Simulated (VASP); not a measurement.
# CaZn5 (P3) in VASP: single point with PBEsol

Aim: the single point of CaZn5 with PBEsol.

All numbers are computed with VASP 6.6.1; they aren't measurements. Logs are shortened: lines on timing, memory, paths and dates and some standing lists are left out, and cuts for length are marked.

## 1. The cell of the first run

The structure is trigonal, space group P3 (No. 143). Conventional cell: a = 5.350 Å, b = 5.350 Å, c = 3.851 Å, α = 90.00°, β = 90.00°, γ = 120.00°. Within 4.1 Å of Ca (site symmetry 3) lie 18 Zn at 3.09 to 3.34 Å and 2 Ca at 3.85 Å. Zn (site symmetry 1) has 8 Zn at 2.26 to 2.76 Å within 3.0 Å. Within 3.1 Å of Zn (site symmetry 3) lie 9 Zn at 2.26 to 3.10 Å and 3 Ca at 3.09 Å. Zn (site symmetry 3) has 9 Zn at 2.48 to 3.10 Å and 3 Ca at 3.09 Å within 3.3 Å.

## 2. Single point, PBEsol (strained and its atoms moved)

INCAR reads:

```
ALGO = Fast
EDIFF = 1E-6
ENCUT = 520
GGA = PS
ISIF = 2
ISMEAR = 0
LASPH = True
LCHARG = False
LREAL = False
LWAVE = False
NBANDS = 44
NELM = 60
PREC = Accurate
SIGMA = 0.1
```

KPOINTS reads:

```
k-points
0
Gamma
  9 9 8
```

POSCAR reads:

```
CaZn5
1.0
    5.3495258022      0.0000000000      0.0000000000
   -2.6747629011      4.6328252429      0.0000000000
    0.0000000000      0.0000000000      3.8505499179
Ca Zn
1 5
Direct
    0.0000000000      0.0000000000     -0.0013390298
    0.4996820313     -0.0110230961      0.4899028460
    0.4892948727      0.5003179687      0.4899028460
    0.0110230961      0.5107051273      0.4899028460
    0.3333333333      0.6666666667      0.0477155958
    0.6666666667      0.3333333333     -0.0160851042
```

Potentials or basis: VASP PAW PBE potentials, release 64 (Ca_sv, Zn).

On the command line:

```sh
cat potpaw_PBE.64/Ca_sv/POTCAR potpaw_PBE.64/Zn/POTCAR > POTCAR
mpirun -np 1 vasp_std > vasp.out
```

OUTCAR:

```text
EDIFF = 1E-6
   ENCUT = 520
   GGA = PS
   ISIF = 2
   ISMEAR = 0
   LASPH = True
   LREAL = False
   NELM = 60
   PREC = Accurate

 ion  position               nearest neighbor table
   1  0.000  0.000  0.999-   6 3.09   6 3.09   6 3.09   5 3.09   5 3.09   5 3.09
   2  0.500  0.989  0.490-   5 2.26   6 2.48   6 2.52   3 2.59   4 2.59   5 2.62   4 2.76   3 2.76

   3  0.489  0.500  0.490-   5 2.26   6 2.48   6 2.52   2 2.59   4 2.59   5 2.62   2 2.76   4 2.76

   4  0.011  0.511  0.490-   5 2.26   6 2.48   6 2.52   2 2.59   3 2.59   5 2.62   2 2.76   3 2.76

   5  0.333  0.667  0.048-   4 2.26   2 2.26   3 2.26   4 2.62   2 2.62   3 2.62   1 3.09   1 3.09
                             1 3.09
   6  0.667  0.333  0.984-   2 2.48   4 2.48   3 2.48   2 2.52   4 2.52   3 2.52   1 3.09   1 3.09
                             1 3.09

  LATTYP: Found a hexagonal cell.
 ALAT       =     5.3495258022
 C/A-ratio  =     0.7197927555

  Lattice vectors:

 A1 = (   5.3495258022,   0.0000000000,   0.0000000000)
 A2 = (  -2.6747629011,   4.6328252429,   0.0000000000)
 A3 = (   0.0000000000,   0.0000000000,   3.8505499179)

Analysis of symmetry for initial positions (statically):
=====================================================================
 Subroutine PRICEL returns:
 Original cell was already a primitive cell.

 Routine SETGRP: Setting up the symmetry group for a
 hexagonal supercell.

 Subroutine GETGRP returns: Found  3 space group operations
 (whereof  3 operations were pure point group operations)
 out of a pool of 24 trial point group operations.

The static configuration has the point symmetry C_3 .

Analysis of symmetry for dynamics (positions and initial velocities):
=====================================================================
 Subroutine PRICEL returns:
 Original cell was already a primitive cell.

 Routine SETGRP: Setting up the symmetry group for a
 hexagonal supercell.

 Subroutine GETGRP returns: Found  3 space group operations
 (whereof  3 operations were pure point group operations)
 out of a pool of 24 trial point group operations.

The dynamic configuration has the point symmetry C_3 .

 Subroutine INISYM returns: Found  3 space group operations
 (whereof  3 operations are pure point group operations),
 and found     1 'primitive' translations

----------------------------------------------------------------------------------------

                                     Primitive cell

  volume of cell :      95.4298

  direct lattice vectors                    reciprocal lattice vectors
     5.349525802  0.000000000  0.000000000     0.186932457  0.107925504  0.000000000
    -2.674762901  4.632825243  0.000000000     0.000000000  0.215851008  0.000000000
     0.000000000  0.000000000  3.850549918     0.000000000  0.000000000  0.259703165

  length of vectors
     5.349525802  5.349525802  3.850549918     0.215851008  0.215851008  0.259703165

  position of ions in fractional coordinates (direct lattice)
     0.000000000  0.000000000  0.998660970
     0.499682031  0.988976904  0.489902846
     0.489294873  0.500317969  0.489902846
     0.011023096  0.510705127  0.489902846
     0.333333333  0.666666667  0.047715596
     0.666666667  0.333333333  0.983914896

  ion indices of the primitive-cell ions
   primitive index   ion index
                 1           1
                 2           2
                 3           3
                 4           4
                 5           5
                 6           6

----------------------------------------------------------------------------------------

 KPOINTS: k-points

Automatic generation of k-mesh.
 Grid dimensions read from file:
 generate k-points for:    9    9    8

 Generating k-lattice:

  Cartesian coordinates                     Fractional coordinates (reciprocal lattice)
     0.020770273  0.011991723  0.000000000     0.111111111 -0.000000000  0.000000000
     0.000000000  0.023983445  0.000000000     0.000000000  0.111111111  0.000000000
     0.000000000  0.000000000  0.032462896     0.000000000  0.000000000  0.125000000

  Length of vectors
     0.023983445  0.023983445  0.032462896

  Shift w.r.t. Gamma in fractional coordinates (k-lattice)
     0.000000000  0.000000000  0.000000000

 Subroutine IBZKPT returns following result:
 ===========================================

 Found    117 irreducible k-points:

 Following reciprocal coordinates:
            Coordinates               Weight
  0.000000  0.000000  0.000000      1.000000
  0.111111  0.000000  0.000000      6.000000
  0.222222  0.000000  0.000000      6.000000
  0.333333  0.000000  0.000000      6.000000
  0.444444  0.000000  0.000000      6.000000
  0.111111  0.111111  0.000000      6.000000
[... 16 lines left out ...]
  0.444444  0.000000  0.125000      6.000000
  0.000000  0.444444  0.125000      6.000000
 [... further k-points ...]
   k-points           NKPTS =    117   k-points in BZ     NKDIM =    117   number of bands    NBANDS=     44
   number of dos      NEDOS =    301   number of ions     NIONS =      6
   total plane-waves  NPLWV =  48000
   dimension x,y,z NGX =    40 NGY =   40 NGZ =   30
   dimension x,y,z NGXF=    80 NGYF=   80 NGZF=   60
   ions per type =               1   5
   NGX,Y,Z   is equivalent  to a cutoff of  12.43, 12.43, 12.95 a.u.
   NGXF,Y,Z  is equivalent  to a cutoff of  24.86, 24.86, 25.90 a.u.
 SYSTEM =  unknown system
   PREC   = accura    normal or accurate (medium, high low for compatibility)
   ISTART =      0    job   : 0-new  1-cont  2-samecut
   ICHARG =      2    charge: 1-file 2-atom 10-const
   ISPIN  =      1    spin polarized calculation?
   LNONCOLLINEAR =      F non collinear calculations
   LSORBIT =      F    spin-orbit coupling
   LASPH  =      T    aspherical Exc in radial PAW
   ENCUT  =  520.0 eV  38.22 Ry    6.18 a.u.   9.95  9.95  7.16*2*pi/ulx,y,z
   NELM   =     60;   NELMIN=  2; NELMDL= -5     # of ELM steps
   EDIFF  = 0.1E-05   stopping-criterion for ELM
   LREAL  =      F    real-space projection
   EDIFFG = 0.1E-04   stopping-criterion for IOM
   NSW    =      0    number of steps for IOM
   IBRION =     -1    ionic relax: 0-MD 1-quasi-New 2-CG
   NFREE  =      0    steps in history (QN), initial steepest desc. (CG)
   ISIF   =      2    stress and relaxation
   ISYM   =      2    0-nonsym 1-usesym 2-fastsym
   POTIM  = 0.5000    time-step for ionic-motion
   TEBEG  =    0.0;   TEEND  =   0.0 temperature during run
   PSTRESS=    0.0 pullay stress
   NELECT =      70.0000    total number of electrons
   NUPDOWN=      -1.0000    fix difference up-down
   EMIN   =  10.00;   EMAX   =-10.00  energy-range for DOS
   EFERMI =   0.00;   METHOD = LEGACY
   ISMEAR =     0;   SIGMA  =   0.10  broadening in eV -4-tet -1-fermi 0-gaus
   EFERMI_NEDOS =   21; number of points for ismear=-14 and -15
   IALGO  =     68    algorithm
   IMIX   =      4    mixing-type and parameters
     AMIX     =   0.40;   BMIX     =  1.00
     AMIX_MAG =   1.60;   BMIX_MAG =  1.00
  volume/ion in A,a.u.               =      15.90       107.33
  Fermi-wavevector in a.u.,A,eV,Ry     =   1.476430  2.790048 29.658599  2.179845
  Thomas-Fermi vector in A             =   2.590958
   LORBIT       =      0    0 simple, 1 ext, 2 COOP (PROOUT), +10 PAW based schemes
   GGA     = PS    functional components
   LHFCALC =     F    Hartree Fock is set to
   AEXX    =    0.0000 exact exchange contribution
   IVDW    =     0    specifies the selected vdW correction
   LEPSILON=     F    determine dielectric tensor
   LRPA    =     F    only Hartree local field effects (RPA)
 non-spin polarized calculation
 RMM-DIIS sequential band-by-band and
 Gauss-broadening in eV      SIGMA  =   0.10
  energy-cutoff  :      520.00
  volume of cell :       95.43
 maximum number of plane-waves:      2592
   NGX = 19   NGY = 19   NGZ = 15

 number of electron      70.0000004 magnetization

 Free energy of the ion-electron system (eV)
  ---------------------------------------------------
  ext. energy  EPLUGINS =         0.00000000
  ---------------------------------------------------
  free energy    TOTEN  =       -10.80752206 eV

  energy without entropy =      -10.79786478  energy(sigma->0) =      -10.80269342

 E-fermi :   3.3510     XC(G=0): -11.4145

 val. band max:        3.3398320483   @ k =  -0.1111   0.2222   0.2500
 cond. band min:       3.3746894591   @ k =   0.3333   0.3333   0.0000
 fundamental gap:      0.0348574109
 Fermi energy:         3.3510177470

 k-point     1 :       0.0000    0.0000    0.0000
  band No.  band energies     occupation
      1     -37.0748      2.00000
      2     -18.2331      2.00000
      3     -18.2331      2.00000
      4     -18.1555      2.00000
      5      -7.0198      2.00000
      6      -5.3256      2.00000
[... 36 lines left out ...]
     43       9.7040      0.00000
     44      10.1898      0.00000

 k-point     2 :       0.1111    0.0000    0.0000
  band No.  band energies     occupation
      1     -37.0748      2.00000
      2     -18.2344      2.00000
      3     -18.2334      2.00000
      4     -18.1555      2.00000
      5      -6.9506      2.00000
      6      -5.3010      2.00000
[... 36 lines left out ...]
     43       9.1179      0.00000
     44       9.6018      0.00000

 k-point     3 :       0.2222    0.0000    0.0000
  band No.  band energies     occupation
      1     -37.0747      2.00000
      2     -18.2377      2.00000
      3     -18.2340      2.00000
      4     -18.1556      2.00000
      5      -6.7556      2.00000
      6      -5.2431      2.00000
[... 976 lines left out ...]
     43       8.9677      0.00000
     44       9.4995      0.00000

 k-point    24 :       0.0000    0.4444    0.1250
  band No.  band energies     occupation
      1     -37.0737      2.00000
      2     -18.2416      2.00000
      3     -18.2333      2.00000
      4     -18.1705      2.00000
      5      -6.1353      2.00000
      6      -5.3621      2.00000
[... 36 lines left out ...]
     43       9.0338      0.00000
     44       9.5446      0.00000

 [... further k-points ...]

------------------------ aborting loop because EDIFF is reached ----------------------------------------

  FORCE on cell =-STRESS in cart. coord.  units (eV):
  Direction    XX          YY          ZZ          XY          YZ          ZX
  --------------------------------------------------------------------------------------
  -------------------------------------------------------------------------------------
  Total        2.9976860      2.9976860      8.9403537     -0.0000001     -0.0000000      0.0000000
  in kB       50.3283576     50.3283576    150.1002179     -0.0000011     -0.0000000      0.0000000
  external PRESSURE =      83.5856444 kB  Pullay stress =       0.0000000 kB

 VOLUME and BASIS-vectors are now :
 -----------------------------------------------------------------------------
  energy-cutoff  :      520.00
  volume of cell :       95.43
      direct lattice vectors                 reciprocal lattice vectors
     5.349525802  0.000000000  0.000000000     0.186932457  0.107925504  0.000000000
    -2.674762901  4.632825243  0.000000000     0.000000000  0.215851008  0.000000000
     0.000000000  0.000000000  3.850549918     0.000000000  0.000000000  0.259703165

 POSITION                                       TOTAL-FORCE (eV/Angst)
 -----------------------------------------------------------------------------------
      0.00000      0.00000      3.84539        -0.000000      0.000000     -0.087706
      0.02778      4.58176      1.88640        -0.030041      1.069228      1.052709
      1.27926      2.31789      1.88640         0.940999     -0.508597      1.052709
     -1.30705      2.36601      1.88640        -0.910958     -0.560631      1.052709
     -0.00000      3.08855      0.18373         0.000000     -0.000000     -3.211728
      2.67476      1.54428      3.78861        -0.000000      0.000000      0.141308
 -----------------------------------------------------------------------------------
    total drift:                               -0.000000      0.000000     -0.000269

  FREE ENERGIE OF THE ION-ELECTRON SYSTEM (eV)
  ---------------------------------------------------
  free  energy   TOTEN  =       -10.8075220621 eV

  energy  without entropy=      -10.7978647842  energy(sigma->0) =      -10.80269342
```

Run time: 4.8 min. Hardware: 1 thread of Intel Xeon 6975P-C (Granite Rapids), shared host; peak memory 0.49 GiB.

What came out:

```
Free energy            : -10.8075 eV
Pressure               : 8.4 GPa
Largest force          : 3.212 eV/Å
Band gap on the k mesh : zero (bands 35 and 36 overlap by 2.06 eV)
```

Forces in eV/Å, atoms in the order of the input:
```
Ca   0.000  0.000 -0.088
Zn  -0.030  1.069  1.053
Zn   0.941 -0.509  1.053
Zn  -0.911 -0.561  1.053
Zn   0.000  0.000 -3.212
Zn   0.000  0.000  0.141
```

Levels at points of the mesh, in eV from the Fermi level:
```
           k point  band 33  band 34  band 35  band 36  band 37  band 38
(0.00, 0.00, 0.00)    -2.68    -0.78    -0.78    -0.36     0.73     3.75
(0.00, 0.00, 0.50)    -1.39    -1.39    -0.29    -0.29     0.51     0.89
```

Caveat: the cell differs from its parent crystal (strained and its atoms moved); the stress differs along the axes, from 5 to 15 GPa; the PAW data sets were made with another functional, which shifts forces and pressure a little.

The gap in the log of VASP goes by the Fermi energy; the results here count the filled bands.